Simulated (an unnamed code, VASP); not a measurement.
# Cu15Pd17 (Pd0.52Cu0.48, fcc) in two plane-wave programs

One calculation is typed for both programs; each brings its own data sets. How far apart do they land? The cell is invented: As first built, before any earlier steps moved the atoms or strained the cell (in the runner's words): 2x2x2 conventional cells of the Pd type (32 atoms: 15 Cu, 17 Pd); Pd/Cu share their sites, the best of 600 random draws by like-pair counts in two shells; start lattice by linear mixing of the end members' cells; atoms moved at random by 0.02 A. It may not be a known or stable phase. Of the first pair: The structure shown is the start of the unnamed-code relaxation below; VASP solves that cell, so the two are compared at the walk's first step.

Program: the unnamed code. Level of theory: plane waves, with VASP 6.6.1 beside it; PBE. Results are calculated unless marked as measured.

## (1) Set-up

The cell holds 32 atoms: 15 Cu and 17 Pd. Cell: a = 7.519 Å, b = 7.519 Å, c = 7.519 Å, α = 90.0°, β = 90.0°, γ = 90.0°. It derives from Pd (Pd type, space group 225), repeated 2×2×2. As first built, before any earlier steps moved the atoms or strained the cell (in the runner's words): 2x2x2 conventional cells of the Pd type (32 atoms: 15 Cu, 17 Pd); Pd/Cu share their sites, the best of 600 random draws by like-pair counts in two shells; start lattice by linear mixing of the end members' cells; atoms moved at random by 0.02 A.

## (2) the unnamed code: relaxation, PBE

The unnamed code runs on its default PAW (the set named soft_2) files.

The two programs are compared at the cell with which this relaxation starts, whose forces are those of its first step.

input.yaml

```yaml
crystal:
  lattice:
    - [7.51912, 0.0, 0.0]
    - [0.0, 7.51912, 0.0]
    - [0.0, 0.0, 7.51912]
  atoms:
    - { symbol: Cu, position: [0.003, 0.99996, 0.9967] }
    - { symbol: Cu, position: [0.00041, 0.24809, 0.25085] }
    - { symbol: Cu, position: [0.25026, 0.99665, 0.25205] }
    - { symbol: Cu, position: [0.25165, 0.25251, 0.00027] }
    - { symbol: Cu, position: [0.24876, 0.25307, 0.50015] }
    - { symbol: Cu, position: [0.00208, 0.49986, 0.99716] }
    - { symbol: Cu, position: [0.24892, 0.49654, 0.24756] }
    - { symbol: Cu, position: [0.24886, 0.49836, 0.75601] }
    - { symbol: Cu, position: [0.49754, 0.24893, 0.25108] }
    - { symbol: Cu, position: [0.75543, 0.00017, 0.25154] }
    - { symbol: Cu, position: [0.74939, 0.99758, 0.74832] }
    - { symbol: Cu, position: [0.50241, 0.49971, 8.0e-05] }
    - { symbol: Cu, position: [0.49992, 0.75334, 0.25421] }
    - { symbol: Cu, position: [0.75013, 0.49869, 0.24898] }
    - { symbol: Cu, position: [0.74612, 0.74923, 0.50157] }
    - { symbol: Pd, position: [0.00149, 0.99847, 0.49996] }
    - { symbol: Pd, position: [0.99893, 0.25011, 0.75266] }
    - { symbol: Pd, position: [0.2507, 0.99805, 0.74894] }
    - { symbol: Pd, position: [0.99818, 0.75031, 0.24912] }
    - { symbol: Pd, position: [0.24647, 0.74843, 0.00184] }
    - { symbol: Pd, position: [0.99702, 0.4973, 0.50075] }
    - { symbol: Pd, position: [0.00537, 0.75081, 0.74777] }
    - { symbol: Pd, position: [0.24915, 0.75127, 0.50393] }
    - { symbol: Pd, position: [0.504, 0.99729, 0.99868] }
    - { symbol: Pd, position: [0.74937, 0.25001, 0.00164] }
    - { symbol: Pd, position: [0.5009, 0.9997, 0.50396] }
    - { symbol: Pd, position: [0.50022, 0.24616, 0.75003] }
    - { symbol: Pd, position: [0.74877, 0.2495, 0.50489] }
    - { symbol: Pd, position: [0.75132, 0.74657, 0.00039] }
    - { symbol: Pd, position: [0.50123, 0.49886, 0.50229] }
    - { symbol: Pd, position: [0.49873, 0.75182, 0.74848] }
    - { symbol: Pd, position: [0.74788, 0.50226, 0.74608] }
kpoints:
  mp_grid: { grid: [3, 3, 3] }
hamiltonian:
  xc: pbe
scf:
  occupations: { method: methfessel_paxton, width: 0.15 }
output:
  forces: true
  stress: true
relax:
  f_tol: 0.02
  max_steps: 45
  cell: { stress_tol: 0.1 }
```

Run with:

```console
$ dft run input.yaml --threads 8 --pin off --max-ram 15360MiB --backend cpu --events-out ev --progress --plain --runs-dir out
```

Numbers of over 12 decimals in the logs are rounded to 6 here.

Log:

```text
The last accepted step is kept in <dir> (removed where the run ends without a failure and the disk answers)
Engine: dft, aarch64-unknown-linux-gnu
Pseudopotentials: kind: paw
Pseudopotential: Cu, paw, valence charge 19, recommended cutoff 420 eV (normal), Cu.paw
Pseudopotential: Pd, paw, valence charge 18, recommended cutoff 420 eV (normal), Pd.paw
Functional definition: PBE
  parameter kappa = 0.804
  parameter beta = 0.066725
  exchange = pbe_x(kappa = kappa, mu = beta*pi^2/3)
  correlation = pbe_c(beta = beta)
Crystal: 32 atoms, lattice volume = 425.110 Å³
Basis set: ecut = 420 eV, 8289 PW (Γ), exchange–correlation on 108×108×108 points (8 copies of the dense FFT grid, shifted against one another)
Bands: 355, of which v1, the nominal top of the filled ones, is band 296 counted from 1 (295 counted from 0)
Symmetry: 1 space group operations
Space group: P1 (ITA 1), of the structure as read, at distance tolerance 7.5e-5 Å
k-points: 14 of 27 (time reversal used)
Non-local potential: Cu, projectors of the file, l = 0: 3, l = 1: 2, l = 2: 3, l = 3: 1
Non-local potential: Pd, projectors of the file, l = 0: 2, l = 1: 2, l = 2: 2, l = 3: 1
PAW form: soft (Blöchl's): semilocal exchange-correlation on the pseudo side does not see the compensation charge
PAW one-centre angular grid: Cu, 590 points (default); XC on 64 Gauss nodes
PAW one-centre angular grid: Pd, 590 points (default); XC on 64 Gauss nodes
Initial density: superposition of atomic densities (neutral atoms: chi_scale 0, normalization atom), corrected by the library's trained network
Initial wavefunctions: pseudopotential atomic-orbital guess
Functional: x = pbe(κ = 0.804, μ = 0.219515), c = pbe(β = 0.066725)
SCF iter   1: F=—  HF=-217917.070440 eV  |F-HF|=—  |Δ(HF+E_count)|=         —  Δρ=8.25e-3  dr2=3.28e-1  ethr=1.77e-3  ⟨swp⟩=5.0  Hψ=17396  notcnv=0  defer=417
preconditioner: auto → Kerker (q_TF=auto, 2.882 Å⁻¹)  [metal: Δε(μ)=0.020 eV  Ē_g=9.373 eV  σ=0.150 eV  W_gap=0.11  n_scr=170 (ndim 8)  ℏωp=33.0 eV  f_vac=0.000  D(μ)=15.29/eV (n_scr^D=122)]
SCF iter   2: F=—  HF=-217917.036832 eV  |F-HF|=—  |Δ(HF+E_count)|=   3.36e-2  S|Δr|=    0.00e0  Δρ=3.36e-3  dr2=8.85e-2  ethr=5.55e-5  ⟨swp⟩=2.0  Hψ=6436  notcnv=0  defer=420
SCF iter   3: F=—  HF=-217917.026851 eV  |F-HF|=—  |Δ(HF+E_count)|=   9.98e-3  S|Δr|=    0.00e0  Δρ=1.79e-3  dr2=2.63e-2  ethr=1.50e-5  ⟨swp⟩=1.4  Hψ=4831  notcnv=0  defer=420
SCF iter   4: F=—  HF=-217917.024150 eV  |F-HF|=—  |Δ(HF+E_count)|=   2.70e-3  S|Δr|=    0.00e0  Δρ=5.32e-4  dr2=4.01e-3  ethr=4.45e-6  ⟨swp⟩=2.1  Hψ=5378  notcnv=0  defer=420
SCF iter   5: F=—  HF=-217917.023737 eV  |F-HF|=—  |Δ(HF+E_count)|=   4.13e-4  S|Δr|=    0.00e0  Δρ=2.12e-4  dr2=4.82e-4  ethr=6.79e-7  ⟨swp⟩=2.0  Hψ=6490  notcnv=0  defer=420
SCF iter   6: F=—  HF=-217917.023661 eV  |F-HF|=—  |Δ(HF+E_count)|=   7.57e-5  S|Δr|=    0.00e0  Δρ=1.12e-4  dr2=4.79e-5  ethr=8.16e-8  ⟨swp⟩=2.0  Hψ=8397  notcnv=0  defer=420
SCF iter   7: F=—  HF=-217917.021939 eV  |F-HF|=—  |Δ(HF+E_count)|=   1.72e-3  S|Δr|=    0.00e0  Δρ=6.51e-5  dr2=2.74e-5  ethr=8.10e-9  ⟨swp⟩=2.0  Hψ=8428  notcnv=0  defer=420
SCF iter   8: F=—  HF=-217917.021936 eV  |F-HF|=—  |Δ(HF+E_count)|=   2.35e-6  S|Δr|=    0.00e0  Δρ=2.16e-5  dr2=3.96e-6  ethr=4.63e-9  ⟨swp⟩=2.0  Hψ=7879  notcnv=0  defer=420
SCF iter   9: F=—  HF=-217917.021936 eV  |F-HF|=—  |Δ(HF+E_count)|=   3.62e-7  S|Δr|=    0.00e0  Δρ=6.50e-6  dr2=3.51e-7  ethr=6.71e-10  ⟨swp⟩=2.0  Hψ=5886  notcnv=0  defer=420
SCF iter  10: F=—  HF=-217917.021936 eV  |F-HF|=—  |Δ(HF+E_count)|=   1.78e-8  S|Δr|=    0.00e0  Δρ=5.43e-6  dr2=1.27e-7  ethr=1.69e-11  ⟨swp⟩=3.1  Hψ=13325  notcnv=0
[...]
SCF 1 converged in 11 iterations: F = -217917.021936 eV  dr2 = 2.01e-8
  greatest PAW one-centre occupation: 1.000 electrons in one spin orbital (limit 2), on the Cu atom at site 7 (counted from 0), in its partial waves of l = 0
relax step   1: F+E_penalty+E_count = -217917.02193586 eV  Δ(F+E_penalty+E_count) = +0.000e0 eV  max|allowed force component| = 1.647e0 eV/Å  Δτ_max = 0.0000 Å  P = +9.345 GPa  Ω = 425.110 Å³  (11 SCF iters, dr2 threshold 1.00e-7 eV, accepted)
Crystal: 32 atoms, lattice volume = 448.827 Å³
Basis set: ecut = 420 eV, 8761 PW (Γ), exchange–correlation on 108×108×108 points (8 copies of the dense FFT grid, shifted against one another)
Initial density: handed on by an earlier stage of this run
Initial wavefunctions: those handed on with the density
iter 1 solved again at ethr=6.46e-4 eV; its pass at ethr=3.10e-3 eV (dr2=3.82e0 eV) is discarded
SCF iter   1: F=—  HF=-217918.974135 eV  |F-HF|=—  |Δ(HF+E_count)|=         —  Δρ=1.83e-2  dr2=3.86e0  ethr=6.46e-4  ⟨swp⟩=2.0  Hψ=20920  notcnv=0
[...]
Basis set: ecut = 420 eV, 8661 PW (Γ), exchange–correlation on 108×108×100 points (8 copies of the dense FFT grid, shifted against one another)
Initial wavefunctions: pseudopotential atomic-orbital guess (no wavefunctions were taken with the density)
iter 1 solved again at ethr=2.38e-8 eV; its pass at ethr=3.10e-3 eV (dr2=1.41e-4 eV) is discarded
SCF iter   1: F=—  HF=-217918.553729 eV  |F-HF|=—  |Δ(HF+E_count)|=         —  Δρ=7.24e-4  dr2=5.76e-5  ethr=2.38e-8  ⟨swp⟩=3.0  Hψ=29111  notcnv=0
[...]
SCF converged after 7 iterations
Stability not checked: this state was not tested for a lower state beside it, because cold or Methfessel-Paxton smearing, or corrected tetrahedra, fill the levels in a way that the test cannot read (fill_not_monotonic; see scf.lower_state_search)
Free energy (F): -217918.560798 eV
Harris-Foulkes:  -217918.560798 eV  (|F-HF|=7.57e-10)
Internal energy: -217918.603299 eV  (E = F + TS)
E sigma→0 (E₀):  -217918.571423 eV
Entropy (-TS):   0.042501 eV (1.328 meV/atom)
Fermi energy:    17.586064 eV
--- Per-component energies (eV) ---
  E_band       = -7969.442060
  E_kinetic    = 13234.205424
  E_local      = -94388.470361  (includes V_loc(G=0)·N_el)
  E_nonlocal   = 9578.522283
  E_hartree    = 40687.310056
  E_xc         = -4203.656652
  E_vxc        = -5321.378388  (∫ρ·V_xc dr)
  E_paw        = -88734.884052  (= ΣΔE_a)
  E_vpaw       = -12446.945681  (= ΣTr[D̂ρ^β])
  E_aug_tail   = 0.007770  (compensation charges beyond the density's cutoff)
  E_ewald      = -94091.637766
  E_smearing   = 0.042501  (= −TS)
  E_closure    = 0.000000  (closes the sum)
  Σ components = -217918.560798   (vs F -217918.560798, Δ=0.00e0)
--- Forces (eV/Å), atoms counted from 1 ---
  atom   1  Cu    -0.00786066     0.00015889     0.00039387
  atom   2  Cu    -0.00254659     0.01310745     0.00655089
  atom   3  Cu     0.00085816    -0.00721037     0.00489950
  atom   4  Cu     0.01212728     0.00598332    -0.01275069
  atom   5  Cu    -0.00333180    -0.00356492     0.00877757
  atom   6  Cu    -0.00498108    -0.00406328     0.01407350
  atom   7  Cu    -0.00846065     0.00410496    -0.00613722
  atom   8  Cu     0.00809871    -0.01669789    -0.00010539
  atom   9  Cu    -0.00529957    -0.00549986     0.00180484
  atom  10  Cu    -0.00054871    -0.01002148     0.00370211
  atom  11  Cu     0.00796420    -0.00417127     0.00726252
  atom  12  Cu    -0.00134801     0.00761092    -0.01179688
  atom  13  Cu    -0.00071188     0.00010915    -0.00110829
  atom  14  Cu     0.01580399     0.00413851    -0.00344619
  atom  15  Cu    -0.00377224     0.00524415     0.00206969
  atom  16  Pd    -0.00336288     0.00309663    -0.00483643
  atom  17  Pd     0.00223476     0.00187177    -0.00547000
  atom  18  Pd     0.00540277    -0.00060042     0.00239185
  atom  19  Pd     0.00203652    -0.00235517    -0.00109480
  atom  20  Pd     0.01485432     0.00601085     0.00177993
  atom  21  Pd    -0.00521162    -0.00343167    -0.00729017
  atom  22  Pd    -0.00582511     0.00210937    -0.00140479
  atom  23  Pd    -0.00315440     0.01237368    -0.01075980
  atom  24  Pd    -0.00561650    -0.00448294     0.01167033
  atom  25  Pd    -0.00246263    -0.00315070     0.01568143
  atom  26  Pd    -0.00145876    -0.00172073    -0.01451849
  atom  27  Pd    -0.00926085    -0.00151499     0.00035885
  atom  28  Pd     0.00534929     0.00256087    -0.00246963
  atom  29  Pd    -0.00037497     0.00411807    -0.00638728
  atom  30  Pd     0.00217449    -0.00541035     0.00729374
  atom  31  Pd    -0.00155115     0.00368023     0.00004356
  atom  32  Pd     0.00023697    -0.00237912     0.00081920
  max |Σ_I F_I| component: 3.67e-6 eV/Å
--- Stress (GPa, compression-positive) ---
       -0.023885      -0.029350      -0.014647
       -0.029350      -0.011203      -0.006300
       -0.014647      -0.006300      -0.014473
  P = ⅓ Tr σ = -0.0165 GPa (-0.165 kbar)
--- Relaxed structure (4 steps of the walk, 4 accepted, 1 SCFs on fresh bases) ---
  F+E_penalty+E_count = -217918.56079778 eV   max|allowed force component| = 1.670e-2 eV/Å   (the final SCF, on the basis selected at the relaxed cell)
  cell:  # Å, volume = 444.1057 Å³
    - [7.708901, 0.00550832, 0.015356]
    - [0.00550832, 7.704249, 0.00619134]
    - [0.015356, 0.00619134, 7.477662]
  atoms:
    - { symbol: Cu, position: [0.000715589, 1.001268, 1.005602] }
    - { symbol: Cu, position: [0.010641, 0.248468, 0.244090] }
    - { symbol: Cu, position: [0.243547, 1.006312, 0.246744] }
    - { symbol: Cu, position: [0.249036, 0.254178, 0.00663714] }
    - { symbol: Cu, position: [0.251288, 0.248388, 0.494611] }
    - { symbol: Cu, position: [0.00315842, 0.496233, 1.006575] }
    - { symbol: Cu, position: [0.249927, 0.490501, 0.245619] }
    - { symbol: Cu, position: [0.250141, 0.499137, 0.752892] }
    - { symbol: Cu, position: [0.489774, 0.254971, 0.246670] }
    - { symbol: Cu, position: [0.754363, -0.00461804, 0.250010] }
    - { symbol: Cu, position: [0.747871, 1.004589, 0.751643] }
    - { symbol: Cu, position: [0.499089, 0.496113, 0.0094095] }
    - { symbol: Cu, position: [0.503808, 0.744530, 0.250548] }
    - { symbol: Cu, position: [0.749570, 0.503768, 0.249948] }
    - { symbol: Cu, position: [0.749813, 0.749447, 0.497655] }
    - { symbol: Pd, position: [-0.000885153, 1.005096, 0.495011] }
    - { symbol: Pd, position: [1.005705, 0.251037, 0.760164] }
    - { symbol: Pd, position: [0.249894, 1.001409, 0.755349] }
    - { symbol: Pd, position: [0.995624, 0.749117, 0.247598] }
    - { symbol: Pd, position: [0.254140, 0.739054, 0.00902395] }
    - { symbol: Pd, position: [1.006450, 0.491632, 0.492312] }
    - { symbol: Pd, position: [-0.00272322, 0.750056, 0.753395] }
    - { symbol: Pd, position: [0.251877, 0.748501, 0.490368] }
    - { symbol: Pd, position: [0.497535, 1.003035, 1.017973] }
    - { symbol: Pd, position: [0.753700, 0.250776, 0.019390] }
    - { symbol: Pd, position: [0.501355, 1.000631, 0.484311] }
    - { symbol: Pd, position: [0.494117, 0.254159, 0.755507] }
    - { symbol: Pd, position: [0.749545, 0.249412, 0.484097] }
    - { symbol: Pd, position: [0.745817, 0.749039, 0.00617198] }
    - { symbol: Pd, position: [0.496609, 0.497413, 0.487592] }
    - { symbol: Pd, position: [0.502690, 0.748751, 0.749121] }
    - { symbol: Pd, position: [0.750420, 0.497205, 0.751902] }
```

Elapsed: 5.1 min, on 8 threads of Arm Neoverse V2, shared host; peak memory 6.2 GiB.

## (3) VASP: single point, PBE, start cell, pair 1

The same cell, functional, mesh and smearing now go to VASP, with its own data sets.

Lines of VASP's logs that name or quote its potential files are left out.

INCAR

```
SYSTEM = Cu15Pd17
PREC = Accurate
ENCUT = 520
EDIFF = 1E-06
NELM = 120
ISMEAR = 1
SIGMA = 0.15
LREAL = Auto
ALGO = Normal
GGA = PE
NBANDS = 196
LASPH = .TRUE.
LORBIT = 11
LWAVE = .FALSE.
LCHARG = .FALSE.
ISIF = 2
GGA_COMPAT = .FALSE.
KPAR = 4
```

POSCAR

```
Cu15Pd17
1.0
    7.5191200000      0.0000000000      0.0000000000
    0.0000000000      7.5191200000      0.0000000000
    0.0000000000      0.0000000000      7.5191200000
Cu Pd
15 17
Direct
    0.0030056709      0.9999574418      0.9966990818
    0.0004122823      0.2480875422      0.2508538233
    0.2502553490      0.9966458841      0.2520507719
    0.2516517890      0.2525162519      0.0002659886
    0.2487658130      0.2530748279      0.5001516135
    0.0020747109      0.4998590261      0.9971645618
    0.2489254062      0.4965341689      0.2475555650
    0.2488589090      0.4983561906      0.7560060220
    0.4975449255      0.2489254062      0.2510799136
    0.7554341465      0.0001728926      0.2515453936
    0.7493962059      0.9975768441      0.7483189522
    0.5024125164      0.4997127323      0.0000797966
    0.4999255232      0.7533461362      0.2542052793
    0.7501276745      0.4986886763      0.2489786039
    0.7461245465      0.7492233134      0.5015746524
    0.0014895360      0.9984679058      0.4999654215
    0.9989333858      0.2501090553      0.7526545660
    0.2506942302      0.9980556235      0.7489440254
    0.9981753184      0.7503138665      0.2491248976
    0.2464650119      0.7484253476      0.0018353212
    0.9970182681      0.4973055358      0.5007500878
    0.0053729692      0.7508059454      0.7477736756
    0.2491514965      0.7512714254      0.5039286512
    0.5039951484      0.9972842567      0.9986806967
    0.7493696071      0.2500159593      0.0016358297
    0.5008963815      0.9997047527      0.5039552501
    0.5002181106      0.2461591250      0.7500345785
    0.7487711328      0.2494972816      0.5048862101
    0.7513246231      0.7465634276      0.0003856834
    0.5012288672      0.4988615689      0.5022928215
    0.4987285746      0.7518167020      0.7484785454
    0.7478800711      0.5022662226      0.7460846482
```

KPOINTS

```
Automatic mesh
0
Gamma
3 3 3
0 0 0
```

PAW data sets: Cu and Pd (PBE family, release 64).

Run with:

```console
$ mpirun -np 4 vasp_std
```

Log:

```text
[banner, memory and clock lines left out]
running    4 mpi-ranks, on    1 nodes
[...]
LDA part: xc-table for (Slater+PW92), standard interpolation
 POSCAR, INCAR and KPOINTS ok, starting setup
[...]
entering main loop
       N       E                     dE             d eps       ncg     rms          rms(c)
DAV:   1     0.439690791195E+04    0.43969E+04   -0.13725E+05  5488   0.250E+03
DAV:   2     0.825778877871E+03   -0.35711E+04   -0.33921E+04  5488   0.663E+02
DAV:   3    -0.428913579034E+02   -0.86867E+03   -0.78609E+03  5492   0.286E+02
DAV:   4    -0.161757182362E+03   -0.11887E+03   -0.99548E+02  8464   0.115E+02
[...]
DAV:  20    -0.145726974117E+03    0.22502E-05   -0.27274E-05  6888   0.656E-02    0.101E-02
DAV:  21    -0.145726973242E+03    0.87431E-06   -0.10582E-05  5832   0.557E-02    0.718E-03
DAV:  22    -0.145726972435E+03    0.80763E-06   -0.26373E-06  3220   0.327E-02
   1 F= -.14572697E+03 E0= -.14573922E+03  d E =0.367317E-01
```

Hardware: 4 MPI ranks of AMD EPYC 9R45 (Zen 5), shared host.

Parts of OUTCAR (step 3):

```text
  Total       25.3701846     25.4847749     23.8942402      0.7556705      0.8775334      0.7431737
  in kB       95.6165703     96.0484445     90.0539485      2.8480132      3.3072970      2.8009144
  external PRESSURE =      93.9063211 kB  Pullay stress =       0.0000000 kB

 POSITION                                       TOTAL-FORCE (eV/Angst)
 -----------------------------------------------------------------------------------
      0.02260      7.51880      7.49430        -0.119791      0.301551      0.433557
      0.00310      1.86540      1.88620         0.227655      0.035531     -0.292281
      1.88170      7.49390      1.89520         0.069365      0.525924     -0.231068
      1.89220      1.89870      0.00200        -0.104552      0.038694      0.375843
      1.87050      1.90290      3.76070         0.016777      0.012236     -0.383890
      0.01560      3.75850      7.49780         0.092714     -0.347593      0.395825
      1.87170      3.73350      1.86140         0.148066     -0.182819     -0.035386
      1.87120      3.74720      5.68450         0.149230     -0.293577      0.021377
      3.74110      1.87170      1.88790        -0.163922      0.070720     -0.138789
      5.68020      0.00130      1.89140        -0.247956      0.055421     -0.071709
      5.63480      7.50090      5.62670         0.342990     -0.134046      0.160339
      3.77770      3.75740      0.00060        -0.362097     -0.089146      0.427677
      3.75900      5.66450      1.91140         0.111353     -0.265447     -0.159130
      5.64030      3.74970      1.87210        -0.160041     -0.054321     -0.017088
[...]
-----------------------------------------------------------------------------------
    total drift:                               -0.010233     -0.011348      0.001914

  FREE ENERGIE OF THE ION-ELECTRON SYSTEM (eV)
  ---------------------------------------------------
  free  energy   TOTEN  =      -145.7269724347 eV

  energy  without entropy=     -145.7637041328  energy(sigma->0) =     -145.73921633

[... 3 further parts left out ...]
[key lines of the parts left out:]
E-fermi :   8.9311
```

The run ends at a pressure of 9.39 GPa, with forces up to 1.6 eV/Å.

## (4) Differences

Known differences besides the potentials themselves: the data sets hold 591 valence electrons in the unnamed code (on its default PAW (the set named soft_2) files) and 335 in VASP; the cutoff is 420 eV in the unnamed code and 520 eV in VASP (PREC = Accurate, projectors in real space). Total energies have different zeros and are not compared.

Forces on 7 of the 32 atoms, those with the largest forces and the largest differences (eV/Å; atoms numbered as in POSCAR):

```csv
atom,"unnamed code x, y, z","VASP x, y, z"
Pd18,"-0.426, 1.103, 0.668","-0.416, 1.078, 0.653"
Pd23,"0.446, -0.855, -1.343","0.435, -0.841, -1.318"
Pd24,"-0.332, 0.379, 1.423","-0.327, 0.372, 1.398"
Pd26,"0.274, 0.105, -1.647","0.265, 0.106, -1.616"
Pd27,"-0.831, 0.783, 0.623","-0.814, 0.768, 0.612"
Pd28,"0.173, -0.455, -1.552","0.170, -0.443, -1.527"
Pd30,"-0.732, 0.019, -1.376","-0.717, 0.017, -1.347"
```

The forces differ by 11 meV/Å r.m.s., which is 2.0 % of the r.m.s. force of 0.535 eV/Å (both taken over all components).

[end of part 1 of 2]

[Lines on the potential files, build, host, timing and source positions are cut from VASP's logs without a mark.]

[Logs are printed without paths, hosts, clocks, repeated set-up lines and the standing remarks that a program may print on its own settings, such as how far it seeks lower states.]

[Hosts, paths, dates, database ids (printed as entryN), source tags and the programs' standing remarks are cut or masked in the printed files.]

[VASP runs that did not converge can be left out without a line of their own.]
